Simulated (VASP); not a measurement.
# VASP inputs for CaCl$_{2}$ (strained database structure)

INCAR

```
EDIFF = 1E-7
ENCUT = 520
ISIF = 2
LASPH = .TRUE.
PREC = Accurate
NELM = 120
IBRION = -1
GGA = PE
ISMEAR = -1
LWAVE = .FALSE.
NBANDS = 33
NSW = 0
LCHARG = .FALSE.
SIGMA = 0.02
LREAL = .FALSE.
```

KPOINTS

```
KPOINTS created by Atomic Simulation Environment
0
Gamma
4 4 6
0 0 0
```

KPOINTS_OPT

```
special points
6
Reciprocal
0.0000000000 0.0000000000 0.0000000000 1
0.0000000000 0.5000000000 0.0000000000 1
0.5000000000 0.5000000000 0.0000000000 1
0.0000000000 0.0000000000 0.5000000000 1
0.0000000000 0.5000000000 0.5000000000 1
0.5000000000 0.5000000000 0.5000000000 1
```

POSCAR

```
Ca Cl
 1.0000000000000000
     6.5711344728999999    0.0000000000000000    0.0000000000000000
     0.0000000000000000    6.5711344728999999    0.0000000000000000
     0.0000000000000000    0.0000000000000000    4.2722476202999999
 Ca  Cl
   2   4
Cartesian
  3.2855672364500008  3.2855672364500008  2.1361238101500000
 -0.0000000000000000  0.0000000000000000  0.0000000000000000
  4.5653427838611726  4.5653427838611726  0.0000000000000000
  5.2913589254888294  1.2797755474111718  2.1361238101500000
  2.0057916890388285  2.0057916890388285  0.0000000000000000
  1.2797755474111718  5.2913589254888294  2.1361238101500000
```

VASP ran with the recommended PBE PAW datasets (48 valence electrons in the cell).

Q: Estimate the main results of this run.

A: gap between bands v and c 5.30 eV; least direct gap 5.30 eV; pressure -1.5 GPa.

Band v is the last that the valence electrons fill when counted band by band, and c is the next. Levels in eV from the top of v:

```
point    v−1      v     c   c+1
    Γ  -0.24   0.00  5.30  5.32
    X  -0.28  -0.28  5.67  5.67
    M  -0.56  -0.56  5.56  5.56
    Z  -0.59  -0.59  6.15  6.15
    R  -0.43  -0.43  5.62  5.62
    A  -0.34  -0.34  6.05  6.05
```

The PBE single point behind this (6 atoms in its input) took 2.5 min (wall time) on one MPI rank of Intel Xeon Platinum 8488C. The command was `mpirun -np 1 vasp_std`. The host was shared with other jobs.
